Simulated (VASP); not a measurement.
A run of VASP 6.6.1:

Contents of INCAR:

```
SYSTEM = LaAs
  PREC = Accurate
  ENCUT = 600
  EDIFF = 1E-6
  ISMEAR = 0
  SIGMA = 0.1
  LREAL = .FALSE.
  LASPH = .TRUE.
  NELM = 100
  ALGO = Fast
  ISIF = 3
  LWAVE = .FALSE.
  LCHARG = .FALSE.
  GGA = PE
  IVDW = 12
  IBRION = 2
  NSW = 70
  EDIFFG = -0.005
```

File KPOINTS:

```
regular mesh
0
G
  12 12 12
  0 0 0
```

The input POSCAR:

```
LaAs
1.0
    0.0000000000      3.0977962667      3.0977962667
    3.0977962667      0.0000000000      3.0977962667
    3.0977962667      3.0977962667      0.0000000000
La As
1 1
Direct
    0.5000000000      0.5000000000      0.5000000000
    0.0000000000      0.0000000000      0.0000000000
```

Potentials or basis: VASP PAW PBE potentials, release 64 (La, As).

Run with:

```sh
$ cat potpaw_PBE.64/La/POTCAR potpaw_PBE.64/As/POTCAR > POTCAR
$ mpirun -np 1 vasp_std > vasp.out
```

Hardware: 1 thread of Intel(R) Xeon(R) Platinum 8488C (Sapphire Rapids), on a shared host.

Question: Estimate the wall time of this run.

Answer: It took 5.9 min on 1 thread of Intel(R) Xeon(R) Platinum 8488C (Sapphire Rapids), on a shared host, peak memory 0.32 GiB. Counts: scf iterations 100, k points 72, ion steps 3.
